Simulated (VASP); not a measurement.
# RbSrCO3F: molecular dynamics

What do the atoms of RbSrCO3F do when heated? The start is a cell from a database of measured crystal structures.

Main program and level: VASP 6.6.1; LDA; plane waves and PAW (Sr_sv, Rb_pv, F, O, C).

### 1. The starting structure

The structure is hexagonal, space group P-6m2 (No. 187). Conventional cell: a = 5.300 Å, b = 5.300 Å, c = 4.790 Å, α = 90.00°, β = 90.00°, γ = 120.00°. Nearest to Sr lie 2 F at 2.40 Å and 6 O at 2.66 Å. Rb has 6 O at 2.97 Å and 3 F at 3.06 Å nearest. F has 2 Sr at 2.40 Å and 3 Rb at 3.06 Å nearest. Nearest to O lie 1 C at 1.30 Å and 2 Sr at 2.66 Å and 2 Rb at 2.97 Å. Nearest to C lie 3 O at 1.30 Å. Farther neighbours and most contacts between anions are not listed.

Structure file:

```cif
data_structure
_symmetry_space_group_name_H-M 'P 1'
_symmetry_Int_Tables_number 1
_cell_length_a 5.3000
_cell_length_b 5.3000
_cell_length_c 4.7900
_cell_angle_alpha 90.000
_cell_angle_beta 90.000
_cell_angle_gamma 120.000
_cell_volume 116.52
loop_
_atom_site_label
_atom_site_type_symbol
_atom_site_fract_x
_atom_site_fract_y
_atom_site_fract_z
_atom_site_occupancy
Sr1 Sr 0.33333 0.66667 0.50000 1
Rb2 Rb 0.00000 0.00000 0.00000 1
F3 F 0.33333 0.66667 0.00000 1
O4 O 0.38433 0.19217 0.50000 1
O5 O 0.80783 0.19217 0.50000 1
O6 O 0.80783 0.61567 0.50000 1
C7 C 0.66667 0.33333 0.50000 1
```

### 2. Relax the host

The later steps need the crystal at this functional's own lattice; a raised cutoff keeps the stress reliable while the cell changes.

The input, INCAR:

```
SYSTEM = RbSrCO3F
PREC = Accurate
ENCUT = 520
EDIFF = 1E-06
NELM = 120
ISMEAR = 0
SIGMA = 0.1
LREAL = .FALSE.
ALGO = Normal
GGA = CA
NBANDS = 30
LORBIT = 11
LWAVE = .FALSE.
LCHARG = .FALSE.
KPAR = 4
IBRION = 2
NSW = 40
ISIF = 3
EDIFFG = -0.02
POTIM = 0.4
```

The input, POSCAR:

```
RbSrCO3F
1.0
    5.3000000000      0.0000000000      0.0000000000
   -2.6500000000      4.5899346401      0.0000000000
    0.0000000000      0.0000000000      4.7900000000
Sr Rb F O C
1 1 1 3 1
Direct
    0.3333333333      0.6666666667      0.5000000000
    0.0000000000      0.0000000000      0.0000000000
    0.3333333333      0.6666666667      0.0000000000
    0.3843333334      0.1921666667      0.5000000000
    0.8078333333      0.1921666667      0.5000000000
    0.8078333333      0.6156666666      0.5000000000
    0.6666666667      0.3333333333      0.5000000000
```

The input, KPOINTS:

```
Automatic mesh
0
Gamma
4 4 4
0 0 0
```

PAW data sets: Sr_sv, Rb_pv, F, O and C (LDA family, release 64).

Command:

```
mpirun -np 4 vasp_std
```

The log of the run:

```text
[banner, memory and clock lines left out]
running    4 mpi-ranks, on    1 nodes
 distrk:  each k-point on    1 cores,    4 groups
 distr:  one band on    1 cores,    1 groups

 POSCAR found type information on POSCAR SrRbF O C
 POSCAR found :  5 types and       7 ions
 LDA part: xc-table for (Slater(with rela. corr.)+CA(PZ))
 , standard interpolation
 POSCAR, INCAR and KPOINTS ok, starting setup
 FFT: planning ... GRIDC
 FFT: planning ... GRID_SOFT
 FFT: planning ... GRID
 WAVECAR not read
 entering main loop
       N       E                     dE             d eps       ncg     rms          rms(c)
DAV:   1     0.327696907973E+03    0.32770E+03   -0.23405E+04   720   0.144E+03
DAV:   2    -0.293174261540E+02   -0.35701E+03   -0.34669E+03   926   0.340E+02
DAV:   3    -0.541114678398E+02   -0.24794E+02   -0.24708E+02  1072   0.915E+01
DAV:   4    -0.546128886173E+02   -0.50142E+00   -0.50056E+00  1120   0.105E+01
DAV:   6    -0.500140900221E+02    0.46139E+01   -0.18596E+01   812   0.266E+01    0.162E+01
DAV:   7    -0.498597541734E+02    0.15434E+00   -0.15437E+00   924   0.664E+00    0.850E+00
DAV:   8    -0.497358477927E+02    0.12391E+00   -0.34440E-01   886   0.369E+00    0.138E+00
DAV:   9    -0.497219879905E+02    0.13860E-01   -0.69295E-02   920   0.142E+00    0.406E-01
DAV:  10    -0.497226272136E+02   -0.63922E-03   -0.86234E-03   912   0.491E-01    0.238E-01
DAV:  11    -0.497227512666E+02   -0.12405E-03   -0.88590E-04   894   0.173E-01    0.740E-02
DAV:  12    -0.497229236732E+02   -0.17241E-03   -0.41401E-04   886   0.118E-01    0.234E-02
DAV:  13    -0.497229405295E+02   -0.16856E-04   -0.46567E-05  1008   0.346E-02    0.147E-02
DAV:  14    -0.497229421312E+02   -0.16017E-05   -0.28069E-06   794   0.942E-03    0.419E-03
DAV:  15    -0.497229426914E+02   -0.56020E-06   -0.48199E-07   636   0.397E-03
   1 F= -.49722943E+02 E0= -.49722943E+02  d E =-.497229E+02
 curvature:   0.00 expect dE= 0.000E+00 dE for cont linesearch  0.000E+00
 trial: gam= 0.00000 g(F)=  0.658E-02 g(S)=  0.101E+00 ort = 0.000E+00 (trialstep = 0.100E+01)
 search vector abs. value=  0.108E+00
 bond charge predicted
       N       E                     dE             d eps       ncg     rms          rms(c)
DAV:   1    -0.502078574909E+02   -0.48492E+00   -0.11928E+01   822   0.238E+01    0.643E+00
DAV:   2    -0.497871226987E+02    0.42073E+00   -0.19436E+00   810   0.812E+00    0.146E+00
DAV:   3    -0.497428271431E+02    0.44296E-01   -0.11274E-01   836   0.212E+00    0.749E-01
DAV:   4    -0.497318186174E+02    0.11009E-01   -0.36349E-02  1180   0.894E-01    0.647E-01
DAV:   5    -0.497321149376E+02   -0.29632E-03   -0.32695E-03  1200   0.242E-01    0.373E-01
DAV:   6    -0.497325496762E+02   -0.43474E-03   -0.15725E-03  1218   0.170E-01    0.886E-02
DAV:   7    -0.497325858836E+02   -0.36207E-04   -0.15227E-04  1144   0.598E-02    0.174E-02
DAV:   8    -0.497325853123E+02    0.57126E-06   -0.86866E-06   968   0.143E-02
   2 F= -.49732585E+02 E0= -.49732585E+02  d E =-.964262E-02
[...]
3 F= -.49753314E+02 E0= -.49753314E+02  d E =-.303717E-01
[...]
4 F= -.49789200E+02 E0= -.49789200E+02  d E =-.358858E-01
[...]
5 F= -.49791165E+02 E0= -.49791165E+02  d E =-.378510E-01
[...]
6 F= -.49791447E+02 E0= -.49791447E+02  d E =-.281787E-03
[...]
7 F= -.49791449E+02 E0= -.49791449E+02  d E =-.283651E-03
[...]
8 F= -.49791640E+02 E0= -.49791640E+02  d E =-.191201E-03
 trial-energy change:   -0.000191  1 .order   -0.000195   -0.000237   -0.000153
 step:   0.7943(harm=  0.7943)  dis= 0.00028  next Energy=   -49.791784 (dE=-0.335E-03)
 bond charge predicted
       N       E                     dE             d eps       ncg     rms          rms(c)
DAV:   1    -0.497926695573E+02   -0.10291E-02   -0.51878E-02   720   0.146E+00    0.190E-01
DAV:   2    -0.497920664500E+02    0.60311E-03   -0.79579E-04   878   0.180E-01    0.109E-01
DAV:   3    -0.497918129282E+02    0.25352E-03   -0.42588E-04   942   0.128E-01    0.331E-02
DAV:   4    -0.497918018915E+02    0.11037E-04   -0.57485E-05   952   0.444E-02    0.136E-02
DAV:   5    -0.497918012184E+02    0.67311E-06   -0.52217E-06   992   0.127E-02
   9 F= -.49791801E+02 E0= -.49791801E+02  d E =-.352220E-03
 curvature:  -0.98 expect dE=-0.131E-03 dE for cont linesearch -0.159E-05
 trial: gam= 0.02827 g(F)=  0.295E-04 g(S)=  0.104E-03 ort = 0.581E-04 (trialstep = 0.384E+00)
 search vector abs. value=  0.139E-03
 reached required accuracy - stopping structural energy minimisation
```

Wall time 91 s (4 MPI ranks of AMD EPYC 7R43, shared host); peak memory 0.81 GiB; 6 min of CPU time.

The logs omit lines about the potential files and the build; timing stands in the text.

From OUTCAR (step 2):

```text
ion  position               nearest neighbor table
   1  0.333  0.667  0.500-   3 2.40   3 2.40   6 2.66   4 2.66   5 2.66   5 2.66   6 2.66   4 2.66
                             7 3.06   7 3.06   7 3.06   2 3.89   2 3.89   2 3.89   2 3.89   2 3.89
   2  0.000  0.000  0.000-   5 2.97   5 2.97   4 2.97   4 2.97   6 2.97   6 2.97   3 3.06   3 3.06
                             3 3.06   7 3.89   1 3.89   7 3.89   1 3.89   7 3.89   1 3.89   7 3.89
   3  0.333  0.667  0.000-   1 2.40   1 2.40   2 3.06   2 3.06   2 3.06
   4  0.384  0.192  0.500-   7 1.30   1 2.66   1 2.66   2 2.97   2 2.97
   5  0.808  0.192  0.500-   7 1.30   1 2.66   1 2.66   2 2.97   2 2.97
   6  0.808  0.616  0.500-   7 1.30   1 2.66   1 2.66   2 2.97   2 2.97
   7  0.667  0.333  0.500-   5 1.30   4 1.30   6 1.30   1 3.06   1 3.06   1 3.06   2 3.89   2 3.89
                             2 3.89   2 3.89   2 3.89   2 3.89

  LATTYP: Found a hexagonal cell.
 ALAT       =     5.3000000000
 C/A-ratio  =     0.9037735849

 Subroutine GETGRP returns: Found 12 space group operations
 (whereof 12 operations were pure point group operations)

The static configuration has the point symmetry D_3h.

 Found     12 irreducible k-points:

   k-points           NKPTS =     12   k-points in BZ     NKDIM =     12   number of bands    NBANDS=     30

   dimension x,y,z NGX =    40 NGY =   40 NGZ =   36
   dimension x,y,z NGXF=    80 NGYF=   80 NGZF=   72

   ENCUT  =  520.0 eV  38.22 Ry    6.18 a.u.   9.85  9.85  8.91*2*pi/ulx,y,z

   NELECT =      46.0000    total number of electrons

 k-points in reciprocal lattice and weights: Automatic mesh
   0.00000000  0.00000000  0.00000000       0.016
   0.25000000  0.00000000  0.00000000       0.094
   0.50000000  0.00000000  0.00000000       0.047
   0.25000000  0.25000000  0.00000000       0.094
   0.00000000  0.00000000  0.25000000       0.031
   0.25000000  0.00000000  0.25000000       0.188
   0.50000000  0.00000000  0.25000000       0.094
   0.25000000  0.25000000  0.25000000       0.188
   0.00000000  0.00000000  0.50000000       0.016
   0.25000000  0.00000000  0.50000000       0.094
   0.50000000  0.00000000  0.50000000       0.047
   0.25000000  0.25000000  0.50000000       0.094

 average (electrostatic) potential at core
       1 -38.3193       2 -13.6572       3 -78.0417       4 -75.8181       5 -75.8181
       6 -75.8181       7 -61.3650

 E-fermi :  -0.2968

 k-point     1 :       0.0000    0.0000    0.0000
  band No.  band energies     occupation
    ...
     19      -2.2881      2.00000
     20      -2.2881      2.00000
     21      -2.1192      2.00000
     22      -2.1192      2.00000
     23      -0.7915      2.00000
     24       3.2502      0.00000
     25       5.1296      0.00000
     26       5.7526      0.00000
     27       5.7526      0.00000
     28       7.3673      0.00000
    ...

 k-point     2 :       0.2500    0.0000    0.0000
  band No.  band energies     occupation
    ...
     19      -2.7057      2.00000
     20      -2.3201      2.00000
     21      -2.2293      2.00000
     22      -2.2127      2.00000
     23      -1.0970      2.00000
     24       3.9602      0.00000
     25       4.9770      0.00000
     26       5.9290      0.00000
     27       6.3206      0.00000
     28       6.6923      0.00000
    ...

 k-point     3 :       0.5000    0.0000    0.0000
  band No.  band energies     occupation
    ...
     19      -3.0795      2.00000
     20      -2.3516      2.00000
     21      -2.3364      2.00000
     22      -2.1256      2.00000
     23      -1.3722      2.00000
     24       4.7839      0.00000
     25       4.8151      0.00000
     26       6.1110      0.00000
     27       6.2586      0.00000
     28       7.1085      0.00000
    ...

  Total       -0.0896376     -0.0896376     -0.0533892      0.0000000      0.0000000      0.0000000
  in kB       -1.3060465     -1.3060465     -0.7778962      0.0000000      0.0000000      0.0000000
  external PRESSURE =      -1.1299964 kB  Pullay stress =       0.0000000 kB

  energy-cutoff  :      520.00
  volume of cell :      109.96
      direct lattice vectors                 reciprocal lattice vectors
     5.197923017 -0.000000000  0.000000000     0.192384534  0.111073263 -0.000000000
    -2.598961509  4.501533380  0.000000000     0.000000000  0.222146526 -0.000000000
    -0.000000000  0.000000000  4.699501429    -0.000000000 -0.000000000  0.212788530

 POSITION                                       TOTAL-FORCE (eV/Angst)
 -----------------------------------------------------------------------------------
     -0.00000      3.00102      2.34975         0.000000      0.000000      0.000000
      0.00000      0.00000      0.00000         0.000000      0.000000      0.000000
     -0.00000      3.00102      0.00000         0.000000      0.000000      0.000000
      1.48245      0.85589      2.34975        -0.013812     -0.007975     -0.000000
      3.71547      0.85589      2.34975         0.013812     -0.007975      0.000000
      2.59896      2.78975      2.34975         0.000000      0.015949      0.000000
      2.59896      1.50051      2.34975         0.000000      0.000000      0.000000
 -----------------------------------------------------------------------------------
    total drift:                               -0.000003      0.000001      0.000000

  FREE ENERGIE OF THE ION-ELECTRON SYSTEM (eV)
  ---------------------------------------------------
  free  energy   TOTEN  =       -49.7918012184 eV

  energy  without entropy=      -49.7918012184  energy(sigma->0) =      -49.79180122

 reached required accuracy - stopping structural energy minimisation

 total charge
# of ion       s       p       d       tot
------------------------------------------
    1        2.006   5.809   0.232   8.046
    2        0.060   6.042   0.088   6.190
    3        1.724   4.345   0.000   6.068
    4        1.557   3.578   0.000   5.135
    5        1.557   3.578   0.000   5.135
    6        1.557   3.578   0.000   5.135
    7        0.851   1.730   0.000   2.581
--------------------------------------------------
tot          9.311  28.659   0.319  38.290

[... 3 further parts left out ...]
```

The gap is read on the k-mesh alone, so it is an upper bound where the band edges lie off the mesh. The run keeps the 12 symmetry operations of its start, so it cannot find a distortion of lower symmetry.

The steps of the relaxation:

```
step  energy less that of the first step (eV)  largest force (eV/Å)  pressure (GPa)  volume (Å³)
   1                                   0.0000                0.2385           -3.39       116.52
   2                                  -0.0096                1.6034            1.53       111.84
   3                                  -0.0304                0.7371           -0.79       113.92
   4                                  -0.0663                0.2048           -0.14       110.65
   5                                  -0.0682                0.0508            0.09       109.71
   6                                  -0.0685                0.0318           -0.13       109.88
   7                                  -0.0685                0.0407           -0.16       109.90
   8                                  -0.0687                0.0206           -0.14       109.92
   9                                  -0.0689                0.0159           -0.11       109.96
```

| conventional cell, symmetrised | before | after | change |
| --- | --- | --- | --- |
| a (Å) | 5.300 | 5.198 | -1.9 % |
| b (Å) | 5.300 | 5.198 | -1.9 % |
| c (Å) | 4.790 | 4.700 | -1.9 % |
| volume (Å³/atom) | 16.65 | 15.71 | -5.6 % |

The atoms that moved most (Å, as changes of fractional coordinates times the final cell):

| atom | dx | dy | dz | length |
| --- | --- | --- | --- | --- |
| O5 | 0.016 | -0.009 | 0.000 | 0.018 |
| O4 | -0.016 | -0.009 | 0.000 | 0.018 |
| O6 | 0.000 | 0.018 | 0.000 | 0.018 |

Final coordinates:

```cif
data_structure
_symmetry_space_group_name_H-M 'P 1'
_symmetry_Int_Tables_number 1
_cell_length_a 5.1979
_cell_length_b 5.1979
_cell_length_c 4.6995
_cell_angle_alpha 90.000
_cell_angle_beta 90.000
_cell_angle_gamma 120.000
_cell_volume 109.96
loop_
_atom_site_label
_atom_site_type_symbol
_atom_site_fract_x
_atom_site_fract_y
_atom_site_fract_z
_atom_site_occupancy
Sr1 Sr 0.33333 0.66667 0.50000 1
Rb2 Rb 0.00000 0.00000 0.00000 1
F3 F 0.33333 0.66667 0.00000 1
O4 O 0.38027 0.19013 0.50000 1
O5 O 0.80987 0.19013 0.50000 1
O6 O 0.80987 0.61973 0.50000 1
C7 C 0.66667 0.33333 0.50000 1
```

A gap read on the k-mesh alone can miss the band edges.

Numbers from this step:

```
electronic cycles              : 68
electrons                      : 46
free energy (TOTEN)            : -49.79 eV
Fermi energy                   : -0.2968 eV
metallic                       : no
gap on the k-mesh              : 4.039 eV
least direct gap on the k-mesh : 4.042 eV
```

The run ended after 9 ionic steps, 0.069 eV below its first step, once forces and stress met EDIFFG = -0.02.

(Continued in part 2 of 4.)

[Lines on the potential files, build, host, timing and source positions are cut from VASP's logs without a mark.]

[Logs are printed without paths, hosts, clocks, repeated set-up lines and the standing remarks that a program may print on its own settings, such as how far it seeks lower states.]

[Hosts, paths, dates, database ids (printed as entryN), source tags and the programs' standing remarks are cut or masked in the printed files.]

[Runs that stopped without an error message from VASP are left out.]
